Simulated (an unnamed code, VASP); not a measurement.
# Two plane-wave programs on NaMgF3

File INCAR:

```
SYSTEM = NaMgF3
ALGO = Normal
EDIFF = 1E-6
ENCUT = 520
ISIF = 2
ISMEAR = 0
LASPH = .TRUE.
LCHARG = .TRUE.
LELF = .TRUE.
LREAL = .FALSE.
LVHAR = .TRUE.
LWAVE = .FALSE.
NBANDS = 23
NELM = 100
PREC = Accurate
SIGMA = 0.05
```

KPOINTS

```
k-points
0
G
  6 6 6
  0 0 0
```

Contents of POSCAR:

```
NaMgF3
1.0
    3.9508390000      0.0000000000      0.0000000000
    0.0000000000      3.9508390000      0.0000000000
    0.0000000000      0.0000000000      3.9508390000
Na Mg F
1 1 3
Direct
    0.0000000000      0.0000000000      0.0000000000
    0.4194606382      0.4194606382      0.5000000000
    0.5000000000      0.5000000000      0.0000000000
    0.5000000000      0.0000000000      0.5000000000
    0.0000000000      0.5000000000      0.5000000000
```

Input for the unnamed code:

```yaml
crystal:
  lattice:
    - [3.950839, 0.0, 0.0]
    - [0.0, 3.950839, 0.0]
    - [0.0, 0.0, 3.950839]
  atoms:
    - { symbol: Na, position: [0.0, 0.0, 0.0] }
    - { symbol: Mg, position: [0.4194606382, 0.4194606382, 0.5] }
    - { symbol: F, position: [0.5, 0.5, 0.0] }
    - { symbol: F, position: [0.5, 0.0, 0.5] }
    - { symbol: F, position: [0.0, 0.5, 0.5] }
basis:
  ecutwfc: 420
kpoints:
  mp_grid: { grid: [6, 6, 6] }
hamiltonian:
  xc: lda
scf:
  occupations: { method: gaussian, width: 0.05 }
output:
  forces: true
  stress: true
  eigenvalues: true
```

Alike in both runs: task single point; functional LDA; k mesh 6 × 6 × 6; occupations gaussian, width 0.05 eV; no spin polarisation.

|  | VASP | unnamed code |
| --- | --- | --- |
| version | VASP 6.6.1 | unnamed code |
| potentials or method | VASP PAW LDA potentials, release 64 (Na_pv, Mg, F) | scalar-relativistic, plane waves, PAW |
| plane-wave cutoff (eV) | 520 | 420 |
| valence electrons in the cell | 30 | 40 |

|  | VASP | unnamed code | unnamed code less VASP |
| --- | --- | --- | --- |
| gap on the k mesh at the Fermi level (eV) | 5.46 | 5.48 | +0.024 |
| least direct gap on the mesh (eV) | 5.88 | 5.90 | +0.022 |
| pressure (GPa) | 1.6 | 1.9 | +0.33 |
| largest component of the traceless stress (GPa) | 9.82 | 9.26 | -0.554 |
| rms of the force components (eV/Å) | 1.969 | 1.869 | -0.0997 |

Atom by atom the forces differ by 0.101 eV/Å (rms over components). The two sets of potentials don't hold the same shells in valence.

Caveats: forces of over 1 eV/Å show positions far from the minimum, so gaps and moduli don't describe the material at rest. A k mesh can miss the band edges.
